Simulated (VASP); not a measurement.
# KCaCl3 (Pm-3m) in VASP: further runs

The runs below take KCaCl3 through single point, with PBEsol.

Program: VASP 6.6.1. These are calculated values, not measurements. Logs are shortened: lines on timing, memory, paths and dates and some standing lists are left out, and cuts for length are marked.

### 1 The cell of the first run

The structure is cubic, space group Pm-3m (No. 221). Conventional cell: a = 5.394 Å, b = 5.394 Å, c = 5.394 Å, α = 90.00°, β = 90.00°, γ = 90.00°. Within 5.0 Å of K (site symmetry m-3m) lie 12 Cl at 3.81 Å and 8 Ca at 4.67 Å. Within 3.6 Å of Ca (site symmetry m-3m) lie 6 Cl at 2.70 Å. Within 3.6 Å of Cl (site symmetry 4/mmm) lie 2 Ca at 2.70 Å.

### 2 Single point, PBEsol

File INCAR:

```
ALGO = Normal
EDIFF = 1E-6
ENCUT = 520
GGA = PS
ISIF = 2
ISMEAR = 1
LASPH = T
LCHARG = F
LREAL = F
LWAVE = F
NBANDS = 28
NELM = 60
PREC = Accurate
SIGMA = 0.05
```

File KPOINTS:

```
k-points
0
Gamma
  4 4 4
```

File POSCAR:

```
KCaCl3
1.0
    5.3935230000      0.0000000000      0.0000000000
    0.0000000000      5.3935230000      0.0000000000
    0.0000000000      0.0000000000      5.3935230000
K Ca Cl
1 1 3
Direct
    0.0000000000      0.0000000000      0.0000000000
    0.5000000000      0.5000000000      0.5000000000
    0.0000000000      0.5000000000      0.5000000000
    0.5000000000      0.0000000000      0.5000000000
    0.5000000000      0.5000000000      0.0000000000
```

Potentials or basis: VASP PAW PBE potentials, release 64 (K_sv, Ca_sv, Cl).

On the command line:

```console
$ cat potpaw_PBE.64/K_sv/POTCAR potpaw_PBE.64/Ca_sv/POTCAR potpaw_PBE.64/Cl/POTCAR > POTCAR
$ mpirun -np 1 vasp_std > vasp.out
```

OUTCAR:

```text
EDIFF = 1E-6
   ENCUT = 520
   GGA = PS
   ISIF = 2
   ISMEAR = 1
   LASPH = T
   LREAL = F
   NELM = 60
   PREC = Accurate

 ion  position               nearest neighbor table
   1  0.000  0.000  0.000-
   2  0.500  0.500  0.500-   3 2.70   4 2.70   5 2.70   5 2.70   4 2.70   3 2.70
   3  0.000  0.500  0.500-   2 2.70   2 2.70
   4  0.500  0.000  0.500-   2 2.70   2 2.70
   5  0.500  0.500  0.000-   2 2.70   2 2.70

  LATTYP: Found a simple cubic cell.
 ALAT       =     5.3935230000

  Lattice vectors:

 A1 = (   5.3935230000,   0.0000000000,   0.0000000000)
 A2 = (   0.0000000000,   5.3935230000,   0.0000000000)
 A3 = (   0.0000000000,   0.0000000000,   5.3935230000)

Analysis of symmetry for initial positions (statically):
=====================================================================
 Subroutine PRICEL returns:
 Original cell was already a primitive cell.

 Routine SETGRP: Setting up the symmetry group for a
 simple cubic supercell.

 Subroutine GETGRP returns: Found 48 space group operations
 (whereof 48 operations were pure point group operations)
 out of a pool of 48 trial point group operations.

The static configuration has the point symmetry O_h .

Analysis of symmetry for dynamics (positions and initial velocities):
=====================================================================
 Subroutine PRICEL returns:
 Original cell was already a primitive cell.

 Routine SETGRP: Setting up the symmetry group for a
 simple cubic supercell.

 Subroutine GETGRP returns: Found 48 space group operations
 (whereof 48 operations were pure point group operations)
 out of a pool of 48 trial point group operations.

The dynamic configuration has the point symmetry O_h .

 Subroutine INISYM returns: Found 48 space group operations
 (whereof 48 operations are pure point group operations),
 and found     1 'primitive' translations

----------------------------------------------------------------------------------------

                                     Primitive cell

  volume of cell :     156.8981

  direct lattice vectors                    reciprocal lattice vectors
     5.393523000  0.000000000  0.000000000     0.185407571  0.000000000  0.000000000
     0.000000000  5.393523000  0.000000000     0.000000000  0.185407571  0.000000000
     0.000000000  0.000000000  5.393523000     0.000000000  0.000000000  0.185407571

  length of vectors
     5.393523000  5.393523000  5.393523000     0.185407571  0.185407571  0.185407571

  position of ions in fractional coordinates (direct lattice)
     0.000000000  0.000000000  0.000000000
     0.500000000  0.500000000  0.500000000
     0.000000000  0.500000000  0.500000000
     0.500000000  0.000000000  0.500000000
     0.500000000  0.500000000  0.000000000

  ion indices of the primitive-cell ions
   primitive index   ion index
                 1           1
                 2           2
                 3           3
                 4           4
                 5           5

----------------------------------------------------------------------------------------

 KPOINTS: k-points

Automatic generation of k-mesh.
 Grid dimensions read from file:
 generate k-points for:    4    4    4

 Generating k-lattice:

  Cartesian coordinates                     Fractional coordinates (reciprocal lattice)
     0.046351893  0.000000000  0.000000000     0.250000000  0.000000000  0.000000000
     0.000000000  0.046351893  0.000000000     0.000000000  0.250000000  0.000000000
     0.000000000  0.000000000  0.046351893     0.000000000  0.000000000  0.250000000

  Length of vectors
     0.046351893  0.046351893  0.046351893

  Shift w.r.t. Gamma in fractional coordinates (k-lattice)
     0.000000000  0.000000000  0.000000000

 Subroutine IBZKPT returns following result:
 ===========================================

 Found     10 irreducible k-points:

 Following reciprocal coordinates:
            Coordinates               Weight
  0.000000  0.000000  0.000000      1.000000
  0.250000  0.000000  0.000000      6.000000
  0.500000  0.000000  0.000000      3.000000
  0.250000  0.250000  0.000000     12.000000
  0.500000  0.250000  0.000000     12.000000
  0.500000  0.500000  0.000000      3.000000
  0.250000  0.250000  0.250000      8.000000
  0.500000  0.250000  0.250000     12.000000
  0.500000  0.500000  0.250000      6.000000
  0.500000  0.500000  0.500000      1.000000
   k-points           NKPTS =     10   k-points in BZ     NKDIM =     10   number of bands    NBANDS=     28
   number of dos      NEDOS =    301   number of ions     NIONS =      5
   total plane-waves  NPLWV =  64000
   dimension x,y,z NGX =    40 NGY =   40 NGZ =   40
   dimension x,y,z NGXF=    80 NGYF=   80 NGZF=   80
   ions per type =               1   1   3
   NGX,Y,Z   is equivalent  to a cutoff of  12.33, 12.33, 12.33 a.u.
   NGXF,Y,Z  is equivalent  to a cutoff of  24.66, 24.66, 24.66 a.u.
 SYSTEM =  unknown system
   PREC   = accura    normal or accurate (medium, high low for compatibility)
   ISTART =      0    job   : 0-new  1-cont  2-samecut
   ICHARG =      2    charge: 1-file 2-atom 10-const
   ISPIN  =      1    spin polarized calculation?
   LNONCOLLINEAR =      F non collinear calculations
   LSORBIT =      F    spin-orbit coupling
   LASPH  =      T    aspherical Exc in radial PAW
   ENCUT  =  520.0 eV  38.22 Ry    6.18 a.u.  10.03 10.03 10.03*2*pi/ulx,y,z
   NELM   =     60;   NELMIN=  2; NELMDL= -5     # of ELM steps
   EDIFF  = 0.1E-05   stopping-criterion for ELM
   LREAL  =      F    real-space projection
   EDIFFG = 0.1E-04   stopping-criterion for IOM
   NSW    =      0    number of steps for IOM
   IBRION =     -1    ionic relax: 0-MD 1-quasi-New 2-CG
   NFREE  =      0    steps in history (QN), initial steepest desc. (CG)
   ISIF   =      2    stress and relaxation
   ISYM   =      2    0-nonsym 1-usesym 2-fastsym
   POTIM  = 0.5000    time-step for ionic-motion
   TEBEG  =    0.0;   TEEND  =   0.0 temperature during run
   PSTRESS=    0.0 pullay stress
   NELECT =      40.0000    total number of electrons
   NUPDOWN=      -1.0000    fix difference up-down
   EMIN   =  10.00;   EMAX   =-10.00  energy-range for DOS
   EFERMI =   0.00;   METHOD = LEGACY
   ISMEAR =     1;   SIGMA  =   0.05  broadening in eV -4-tet -1-fermi 0-gaus
   EFERMI_NEDOS =   21; number of points for ismear=-14 and -15
   IALGO  =     38    algorithm
   IMIX   =      4    mixing-type and parameters
     AMIX     =   0.40;   BMIX     =  1.00
     AMIX_MAG =   1.60;   BMIX_MAG =  1.00
  volume/ion in A,a.u.               =      31.38       211.76
  Fermi-wavevector in a.u.,A,eV,Ry     =   1.038060  1.961648 14.661199  1.077568
  Thomas-Fermi vector in A             =   2.172526
   LORBIT       =      0    0 simple, 1 ext, 2 COOP (PROOUT), +10 PAW based schemes
   GGA     = PS    functional components
   LHFCALC =     F    Hartree Fock is set to
   AEXX    =    0.0000 exact exchange contribution
   IVDW    =     0    specifies the selected vdW correction
   LEPSILON=     F    determine dielectric tensor
   LRPA    =     F    only Hartree local field effects (RPA)
 non-spin polarized calculation
 Methfessel and Paxton  Order N= 1 SIGMA  =   0.05
  energy-cutoff  :      520.00
  volume of cell :      156.90
 maximum number of plane-waves:      4260
   NGX = 21   NGY = 21   NGZ = 21

 number of electron      40.0000009 magnetization

 Free energy of the ion-electron system (eV)
  ---------------------------------------------------
  ext. energy  EPLUGINS =         0.00000000
  ---------------------------------------------------
  free energy    TOTEN  =       -20.20494787 eV

  energy without entropy =      -20.20550254  energy(sigma->0) =      -20.20513276

 E-fermi :  -1.1426     XC(G=0):  -7.7105

 val. band max:       -1.1799169378   @ k =   0.5000   0.5000   0.5000
 cond. band min:       3.4653403347   @ k =   0.0000   0.0000   0.0000
 fundamental gap:      4.6452572725
 Fermi energy:        -1.1426044819

 k-point     1 :       0.0000    0.0000    0.0000
  band No.  band energies     occupation
      1     -39.1001      2.00000
      2     -29.3918      2.00000
      3     -20.2422      2.00000
      4     -20.2422      2.00000
      5     -20.2422      2.00000
      6     -14.0236      2.00000
[... 20 lines left out ...]
     27       5.9190      0.00000
     28       5.9190      0.00000

 k-point     2 :       0.2500    0.0000    0.0000
  band No.  band energies     occupation
      1     -39.1000      2.00000
      2     -29.3918      2.00000
      3     -20.2615      2.00000
      4     -20.2420      2.00000
      5     -20.2420      2.00000
      6     -13.9709      2.00000
[... 20 lines left out ...]
     27       6.2509      0.00000
     28       6.3266      0.00000

 k-point     3 :       0.5000    0.0000    0.0000
  band No.  band energies     occupation
      1     -39.0999      2.00000
      2     -29.3917      2.00000
      3     -20.2805      2.00000
      4     -20.2418      2.00000
      5     -20.2418      2.00000
      6     -13.9300      2.00000
[... 20 lines left out ...]
     27       6.5240      0.00000
     28       6.9022      0.00000

 k-point     4 :       0.2500    0.2500    0.0000
  band No.  band energies     occupation
      1     -39.0999      2.00000
      2     -29.3917      2.00000
      3     -20.2613      2.00000
      4     -20.2612      2.00000
      5     -20.2418      2.00000
      6     -13.9079      2.00000
[... 144 lines left out ...]
     27       7.1810      0.00000
     28       7.2922      0.00000

 k-point     9 :       0.5000    0.5000    0.2500
  band No.  band energies     occupation
      1     -39.0995      2.00000
      2     -29.3914      2.00000
      3     -20.2797      2.00000
      4     -20.2797      2.00000
      5     -20.2606      2.00000
      6     -13.6965      2.00000
[... 20 lines left out ...]
     27       6.6544      0.00000
     28       7.2199      0.00000

 k-point    10 :       0.5000    0.5000    0.5000
  band No.  band energies     occupation
      1     -39.0994      2.00000
      2     -29.3914      2.00000
      3     -20.2795      2.00000
      4     -20.2795      2.00000
      5     -20.2795      2.00000
      6     -13.6090      2.00000
[... 20 lines left out ...]
     27       6.3206      0.00000
     28       8.2568      0.00000

------------------------ aborting loop because EDIFF is reached ----------------------------------------

  FORCE on cell =-STRESS in cart. coord.  units (eV):
  Direction    XX          YY          ZZ          XY          YZ          ZX
  --------------------------------------------------------------------------------------
  -------------------------------------------------------------------------------------
  Total       -1.1027302     -1.1027302     -1.1027302     -0.0000000     -0.0000000      0.0000000
  in kB      -11.2606182    -11.2606182    -11.2606182     -0.0000000     -0.0000000      0.0000000
  external PRESSURE =     -11.2606182 kB  Pullay stress =       0.0000000 kB

 VOLUME and BASIS-vectors are now :
 -----------------------------------------------------------------------------
  energy-cutoff  :      520.00
  volume of cell :      156.90
      direct lattice vectors                 reciprocal lattice vectors
     5.393523000  0.000000000  0.000000000     0.185407571  0.000000000  0.000000000
     0.000000000  5.393523000  0.000000000     0.000000000  0.185407571  0.000000000
     0.000000000  0.000000000  5.393523000     0.000000000  0.000000000  0.185407571

 POSITION                                       TOTAL-FORCE (eV/Angst)
 -----------------------------------------------------------------------------------
      0.00000      0.00000      0.00000         0.000000      0.000000      0.000000
      2.69676      2.69676      2.69676         0.000000      0.000000      0.000000
      0.00000      2.69676      2.69676         0.000000      0.000000      0.000000
      2.69676      0.00000      2.69676         0.000000      0.000000      0.000000
      2.69676      2.69676      0.00000         0.000000      0.000000      0.000000
 -----------------------------------------------------------------------------------
    total drift:                                0.000000      0.000000     -0.000000

  FREE ENERGIE OF THE ION-ELECTRON SYSTEM (eV)
  ---------------------------------------------------
  free  energy   TOTEN  =       -20.2049478738 eV

  energy  without entropy=      -20.2055025414  energy(sigma->0) =      -20.20513276
```

Run time: 48 s. Hardware: 1 thread of Intel Xeon Platinum 8259CL at 2.50GHz (Skylake/Cascade Lake), shared host; peak memory 0.25 GiB.

What came out:

```
Free energy            : -20.2049 eV
Pressure               : -1.1 GPa
Band gap on the k mesh : 4.65 eV (least direct gap 4.93 eV)
```

Caveat: the PAW data sets were made with another functional, which shifts forces and pressure a little.

### 3 Single point, PBEsol

This run uses another cell than the first one, of 32.22 Å³/atom.

File INCAR:

```
PREC = Accurate
ENCUT = 520
EDIFF = 1E-6
ISMEAR = 1
SIGMA = 0.05
LREAL = False
LASPH = True
NELM = 80
ALGO = Normal
ISIF = 2
LWAVE = False
LCHARG = True
GGA = PS
LELF = True
LVHAR = True
NBANDS = 28
```

File KPOINTS:

```
Automatic mesh
0
Gamma
  4 4 4
```

Edit POSCAR of step 2 so:

```diff
@@ -2,5 +2,5 @@
 1.0
-    5.3935230000      0.0000000000      0.0000000000
-    0.0000000000      5.3935230000      0.0000000000
-    0.0000000000      0.0000000000      5.3935230000
+    5.4410454751      0.0000000000      0.0000000000
+    0.0000000000      5.4410454751      0.0000000000
+    0.0000000000      0.0000000000      5.4410454751
 K Ca Cl
```

Potentials or basis: VASP PAW PBE potentials, release 64 (K_sv, Ca_sv, Cl).

On the command line:

```console
$ cat potpaw_PBE.64/K_sv/POTCAR potpaw_PBE.64/Ca_sv/POTCAR potpaw_PBE.64/Cl/POTCAR > POTCAR
$ mpirun -np 1 vasp_std > vasp.out
```

It took 56 s on 1 thread of Intel Xeon Platinum 8259CL at 2.50GHz (Skylake/Cascade Lake), shared host; peak memory 0.25 GiB.

It converged, with:

- Free energy: -20.1698 eV
- Pressure: -1.7 GPa
- Band gap on the k mesh: 4.59 eV (least direct gap 4.88 eV)

Levels at points of the mesh, in eV from the valence-band top:
| k point | band 17 | band 18 | band 19 | band 20 | band 21 | band 22 | band 23 | band 24 |
| --- | --- | --- | --- | --- | --- | --- | --- | --- |
| (0.00, 0.00, 0.00) | -0.49 | -0.28 | -0.28 | -0.28 | 4.59 | 5.55 | 5.55 | 5.55 |
| (0.50, 0.00, 0.00) | -0.81 | -0.62 | -0.37 | -0.37 | 5.70 | 6.38 | 6.39 | 6.57 |
| (0.50, 0.50, 0.00) | -0.82 | -0.79 | -0.79 | -0.01 | 6.63 | 6.63 | 6.92 | 7.05 |
| (0.50, 0.50, 0.50) | -1.35 | 0.00 | 0.00 | 0.00 | 6.24 | 7.23 | 7.23 | 7.23 |

Caveat: the PAW data sets were made with another functional, which shifts forces and pressure a little.

### 4 Single point, PBEsol

This run uses another cell than the first one, of 33.05 Å³/atom.

File INCAR:

```
ALGO = Normal ; EDIFF = 1E-7
ENCUT = 520 ; GGA = PS
ISIF = 2 ; ISMEAR = 1
LASPH = True ; LCHARG = False
LREAL = False ; LWAVE = False
NBANDS = 28 ; NELM = 100
PREC = Accurate ; SIGMA = 0.05
```

File KPOINTS:

```
k-points
0
Gamma
  4 4 4
```

Edit POSCAR of step 3 so:

```diff
@@ -2,5 +2,5 @@
 1.0
-    5.4410454751      0.0000000000      0.0000000000
-    0.0000000000      5.4410454751      0.0000000000
-    0.0000000000      0.0000000000      5.4410454751
+    5.4877520126      0.0000000000      0.0000000000
+    0.0000000000      5.4877520126      0.0000000000
+    0.0000000000      0.0000000000      5.4877520126
 K Ca Cl
```

On the command line:

```console
$ cat potpaw_PBE.64/K_sv/POTCAR potpaw_PBE.64/Ca_sv/POTCAR potpaw_PBE.64/Cl/POTCAR > POTCAR
$ mpirun -np 1 vasp_std > vasp.out
```

It took 58 s on 1 thread of Intel Xeon Platinum 8259CL at 2.50GHz (Skylake/Cascade Lake), shared host; peak memory 0.27 GiB.

Results (log left out):

```
Free energy            : -20.1216 eV
Pressure               : -2.1 GPa
Band gap on the k mesh : 4.54 eV (least direct gap 4.82 eV)
```

Levels at points of the mesh, in eV from the valence-band top:
| k point | band 17 | band 18 | band 19 | band 20 | band 21 | band 22 | band 23 | band 24 |
| --- | --- | --- | --- | --- | --- | --- | --- | --- |
| (0.00, 0.00, 0.00) | -0.47 | -0.28 | -0.28 | -0.28 | 4.54 | 5.54 | 5.54 | 5.54 |
| (0.50, 0.00, 0.00) | -0.77 | -0.59 | -0.36 | -0.36 | 5.68 | 6.28 | 6.31 | 6.50 |
| (0.50, 0.50, 0.00) | -0.78 | -0.76 | -0.76 | -0.01 | 6.55 | 6.55 | 6.81 | 6.95 |
| (0.50, 0.50, 0.50) | -1.32 | 0.00 | 0.00 | 0.00 | 6.22 | 7.19 | 7.19 | 7.19 |

Caveat: the PAW data sets were made with another functional, which shifts forces and pressure a little.

(Part 1 of 2 ends here.)
